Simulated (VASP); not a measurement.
# CeMg6Mn (Amm2) in VASP: reference runs, part 2 of 2

VASP 6.6.1.

## Step 3: Single point, PBE, collinear spin, ferromagnetic start (atoms moved at random, drawn with an rms of 0.05 Å)

File INCAR:

```
SYSTEM = CeMg6Mn
ALGO     = Normal         ! electronic algorithm
EDIFF    = 1E-7           ! SCF threshold, eV
ENCUT    = 520            ! plane-wave cutoff, eV
GGA      = PE             ! functional
ISIF     = 2              ! what is computed and relaxed
ISMEAR   = -1             ! smearing method
ISPIN    = 2              ! spin polarisation
LASPH    = .TRUE.         ! aspherical terms in the spheres
LCHARG   = .FALSE.        ! write CHGCAR
LMAXMIX  = 6              ! l up to which the mixer works
LORBIT   = 11             ! projections on sites
LREAL    = .FALSE.        ! projectors in reciprocal space
LWAVE    = .FALSE.        ! write WAVECAR
MAGMOM   = 1 4 0 0 0 0 0 0 ! initial moments
NBANDS   = 32             ! bands
NELM     = 120            ! most SCF steps
PREC     = Accurate       ! precision mode
SIGMA    = 0.05           ! smearing width, eV
```

File KPOINTS:

```
k-points
0
G
  6 5 5
  0 0 0
```

File POSCAR:

```
CeMg6Mn
1.0
    4.5995246900      0.0000000000      0.0000000000
    0.0000000000      3.1594079217      6.0821192295
    0.0000000000     -3.1594079217      6.0821192295
Ce Mn Mg
1 1 6
Direct
    0.4996400000      0.7063750000      0.7177000000
    0.0081910000      0.7898420000      0.7769960000
    0.4966290000      0.1534670000      0.1658100000
    0.5018780000      0.6891030000      0.1757360000
    0.5087660000      0.1789890000      0.6872670000
    0.0057100000      0.3152000000      0.3223390000
   -0.0007210000      0.8111090000      0.3422780000
   -0.0041470000      0.3350840000      0.8298160000
```

Potentials or basis: VASP PAW PBE potentials, release 64 (Ce, Mn_pv, Mg).

The run is started by

```sh
$ cat potpaw_PBE.64/Ce/POTCAR potpaw_PBE.64/Mn_pv/POTCAR potpaw_PBE.64/Mg/POTCAR > POTCAR
$ mpirun -np 1 vasp_std > vasp.out
```

OUTCAR:

```text
SYSTEM = CeMg6Mn
   EDIFF = 1E-7
   ENCUT = 520
   GGA = PE
   ISIF = 2
   ISMEAR = -1
   ISPIN = 2
   LASPH = .TRUE.
   LORBIT = 11
   LREAL = .FALSE.
   NELM = 120
   PREC = Accurate

 ion  position               nearest neighbor table
   1  0.500  0.706  0.718-   2 2.42   2 2.50   4 3.07   5 3.12   8 3.17   8 3.19   7 3.21   7 3.21
                             3 3.22   3 3.23
   2  0.008  0.790  0.777-   1 2.42   1 2.50   7 2.90   8 2.92   6 3.13   6 3.25   5 3.30   5 3.30
                             4 3.31   4 3.35
   3  0.497  0.153  0.166-   8 2.97   6 2.97   8 2.98   7 2.99   7 3.01   6 3.04   4 3.14   5 3.18
                             1 3.22   1 3.23
   4  0.502  0.689  0.176-   7 2.89   7 2.91   1 3.07   5 3.09   6 3.13   3 3.14   6 3.16   5 3.23
                             2 3.31   2 3.35
   5  0.509  0.179  0.687-   8 2.88   8 2.98   4 3.09   6 3.11   1 3.12   6 3.13   3 3.18   4 3.23
                             2 3.30   2 3.30
   6  0.006  0.315  0.322-   3 2.97   3 3.04   5 3.11   2 3.13   5 3.13   4 3.13   4 3.16   2 3.25
                             8 3.30   7 3.38   7 3.48   8 3.56
   7  0.999  0.811  0.342-   4 2.89   2 2.90   4 2.91   3 2.99   3 3.01   8 3.05   1 3.21   1 3.21
                             8 3.28   6 3.38   6 3.48
   8  0.996  0.335  0.830-   5 2.88   2 2.92   3 2.97   3 2.98   5 2.98   7 3.05   1 3.17   1 3.19
                             7 3.28   6 3.30   6 3.56

  LATTYP: Found a base centered orthorhombic cell.
 ALAT       =     6.3188158434
 B/A-ratio  =     1.9250819711
 C/A-ratio  =     0.7279092798

  Lattice vectors:

 A1 = (   0.0000000000,   3.1594079217,  -6.0821192295)
 A2 = (   0.0000000000,   3.1594079217,   6.0821192295)
 A3 = (   4.5995246900,   0.0000000000,   0.0000000000)

Analysis of symmetry for initial positions (statically):
=====================================================================
 Subroutine PRICEL returns:
 Original cell was already a primitive cell.

 Routine SETGRP: Setting up the symmetry group for a
 base centered orthorhombic supercell.

 Subroutine GETGRP returns: Found  1 space group operations
 (whereof  1 operations were pure point group operations)
 out of a pool of  8 trial point group operations.

The static configuration has the point symmetry C_1 .

Analysis of symmetry for dynamics (positions and initial velocities):
=====================================================================
 Subroutine PRICEL returns:
 Original cell was already a primitive cell.

 Routine SETGRP: Setting up the symmetry group for a
 base centered orthorhombic supercell.

 Subroutine GETGRP returns: Found  1 space group operations
 (whereof  1 operations were pure point group operations)
 out of a pool of  8 trial point group operations.

The dynamic configuration has the point symmetry C_1 .

Analysis of structural, dynamic, and magnetic symmetry:
=====================================================================
 Subroutine PRICEL returns:
 Original cell was already a primitive cell.

 Routine SETGRP: Setting up the symmetry group for a
 base centered orthorhombic supercell.

 Subroutine GETGRP returns: Found  1 space group operations
 (whereof  1 operations were pure point group operations)
 out of a pool of  8 trial point group operations.

The overall configuration has the point symmetry C_1 .

 Subroutine INISYM returns: Found  1 space group operations
 (whereof  1 operations are pure point group operations),
 and found     1 'primitive' translations
[... 126 lines left out ...]
     AMIX     =   0.40;   BMIX     =  1.00
     AMIX_MAG =   1.60;   BMIX_MAG =  1.00
  volume/ion in A,a.u.               =      22.10       149.11
  Fermi-wavevector in a.u.,A,eV,Ry     =   0.972018  1.836847 12.855037  0.944819
  Thomas-Fermi vector in A             =   2.102282
   LORBIT       =     11    0 simple, 1 ext, 2 COOP (PROOUT), +10 PAW based schemes
   GGA     = PE    functional components
   LHFCALC =     F    Hartree Fock is set to
   AEXX    =    0.0000 exact exchange contribution
   IVDW    =     0    specifies the selected vdW correction
   LEPSILON=     F    determine dielectric tensor
   LRPA    =     F    only Hartree local field effects (RPA)
 spin polarized calculation
  energy-cutoff  :      520.00
  volume of cell :      176.77
 maximum number of plane-waves:      4787
 NGX is ok and might be reduce to    36
   NGX = 17   NGY = 25   NGZ = 25

 number of electron      37.0000002 magnetization       1.1886536

 Free energy of the ion-electron system (eV)
  ---------------------------------------------------
  ext. energy  EPLUGINS =         0.00000000
  ---------------------------------------------------
  free energy    TOTEN  =       -22.36233598 eV

  energy without entropy =      -22.31119586  energy(sigma->0) =      -22.33676592

 E-fermi :   3.8967     XC(G=0):  -9.2167

 val. band max:        3.8906649585   @ k =   0.0000   0.2000   0.2000
 cond. band min:       3.8991229002   @ k =   0.1667   0.4000  -0.2000
 fundamental gap:      0.0084579417
 Fermi energy:         3.8966774782

 spin component 1

 k-point     1 :       0.0000    0.0000    0.0000
  band No.  band energies     occupation
      1     -44.7102      1.00000
      2     -44.6358      1.00000
      3     -44.4874      1.00000
      4     -30.1828      1.00000
      5     -13.2467      1.00000
      6     -13.1372      1.00000
[... 781 lines left out ...]
     29       5.4133      0.00000
     30       5.8650      0.00000

 [... further k-points ...]

 spin component 2

 k-point     1 :       0.0000    0.0000    0.0000
  band No.  band energies     occupation
      1     -42.8014      1.00000
      2     -42.4907      1.00000
      3     -42.3843      1.00000
      4     -30.4455      1.00000
      5     -13.4600      1.00000
      6     -13.4077      1.00000
[... 781 lines left out ...]
     29       5.7395      0.00000
     30       5.8984      0.00000

 [... further k-points ...]

 [bands above 30 left out]

------------------------ aborting loop because EDIFF is reached ----------------------------------------

  FORCE on cell =-STRESS in cart. coord.  units (eV):
  Direction    XX          YY          ZZ          XY          YZ          ZX
  --------------------------------------------------------------------------------------
  -------------------------------------------------------------------------------------
  Total        3.2986832      0.6073195      0.9262367      0.0693219     -0.1550092      0.3078514
  in kB       29.8983769      5.5045803      8.3951600      0.6283150     -1.4049613      2.7902822
  external PRESSURE =      14.5993724 kB  Pullay stress =       0.0000000 kB

 VOLUME and BASIS-vectors are now :
 -----------------------------------------------------------------------------
  energy-cutoff  :      520.00
  volume of cell :      176.77
      direct lattice vectors                 reciprocal lattice vectors
     4.599524690  0.000000000  0.000000000     0.217413769  0.000000000  0.000000000
     0.000000000  3.159407922  6.082119229     0.000000000  0.158257500  0.082208188
     0.000000000 -3.159407922  6.082119229     0.000000000 -0.158257500  0.082208188

 POSITION                                       TOTAL-FORCE (eV/Angst)
 -----------------------------------------------------------------------------------
      2.29811     -0.03578      8.66139        -0.159902      0.184616     -0.073985
      0.03767      0.04059      9.52970         0.122797     -0.132653      0.253938
      2.28426     -0.03900      1.94188         0.078308     -0.040955     -0.012751
      2.30840      1.62194      5.26005        -0.011641     -0.155149     -0.009926
      2.34008     -1.60586      5.26867        -0.129701      0.103895     -0.036378
      0.02626     -0.02256      3.87759        -0.068954      0.046196     -0.010819
      4.59621      1.48123      7.01504         0.013673      0.094693      0.018943
      4.58045     -1.56306      7.08506         0.155420     -0.100643     -0.129021
 -----------------------------------------------------------------------------------
    total drift:                               -0.000168     -0.000644     -0.000873

  FREE ENERGIE OF THE ION-ELECTRON SYSTEM (eV)
  ---------------------------------------------------
  free  energy   TOTEN  =       -22.3623359824 eV

  energy  without entropy=      -22.3111958584  energy(sigma->0) =      -22.33676592

 total charge

# of ion       s       p       d       f       tot
--------------------------------------------------
    1        2.061   5.604   1.315   1.042  10.021
    2        0.331   6.155   5.259   0.000  11.746
    3        0.239   0.140   0.013   0.000   0.392
    4        0.225   0.130   0.012   0.000   0.367
    5        0.223   0.128   0.012   0.000   0.362
    6        0.195   0.124   0.012   0.000   0.331
    7        0.229   0.138   0.015   0.000   0.382
    8        0.231   0.137   0.015   0.000   0.384
--------------------------------------------------
tot          3.734  12.555   6.655   1.042  23.986

 magnetization (x)

# of ion       s       p       d       f       tot
--------------------------------------------------
    1       -0.002   0.006  -0.167  -0.395  -0.558
    2        0.022   0.007   1.937   0.000   1.966
    3        0.002  -0.001  -0.001   0.000  -0.000
    4       -0.001  -0.008  -0.000   0.000  -0.009
    5       -0.001  -0.007  -0.000   0.000  -0.008
    6       -0.003  -0.002   0.000   0.000  -0.005
    7        0.000  -0.005  -0.000   0.000  -0.005
    8        0.000  -0.005  -0.000   0.000  -0.005
--------------------------------------------------
tot          0.017  -0.016   1.769  -0.395   1.375
```

Run time: 28 min. Hardware: 1 thread of AMD EPYC 9R45 (Zen 5), shared host; peak memory 0.88 GiB.

Results:

* Free energy: -22.3623 eV
* Pressure: 1.5 GPa
* Largest force: 0.312 eV/Å
* Band gap on the k mesh: none (metal or under the smearing width)
* Net moment: 1.19 μB per cell
* Site moments: Ce -0.56; Mn +1.97; Mg -0.00, -0.01 μB
* Valence electrons inside the program's atomic spheres: Ce 10.02; Mn 11.75; Mg 0.39, 0.37, 0.36, 0.33, 0.38

Forces on the atoms (eV/Å):
```
Ce  -0.160  0.185 -0.074
Mn   0.123 -0.133  0.254
Mg   0.078 -0.041 -0.013
Mg  -0.012 -0.155 -0.010
Mg  -0.130  0.104 -0.036
Mg  -0.069  0.046 -0.011
Mg   0.014  0.095  0.019
Mg   0.155 -0.101 -0.129
```

Levels at points of the mesh, in eV from the Fermi level:
Spin up:
| k point | band 15 | band 16 | band 17 | band 18 | band 19 | band 20 | band 21 | band 22 | band 23 | band 24 |
| --- | --- | --- | --- | --- | --- | --- | --- | --- | --- | --- |
| (0.00, 0.00, 0.00) | -1.57 | -1.27 | -1.10 | -0.86 | -0.77 | 0.16 | 0.65 | 0.71 | 0.77 | 0.85 |
| (0.50, 0.00, 0.00) | -1.24 | -1.10 | -1.02 | -0.99 | -0.70 | -0.44 | 0.23 | 0.26 | 0.66 | 0.76 |
Spin down:
```csv
k point,band 16,band 17,band 18,band 19,band 20,band 21
"(0.00, 0.00, 0.00)",-0.75,-0.46,0.06,0.14,0.40,0.46
"(0.50, 0.00, 0.00)",-0.73,-0.67,-0.59,-0.24,0.38,0.39
```

Caveat: the magnetic or orbital state may not be the lowest; spin-orbit coupling is left out, which moves the levels of the heavy elements; without U or exact exchange the f levels are misplaced, which can close gaps and shift moments and volumes. The state reached can hang on the start; a lower one may exist.
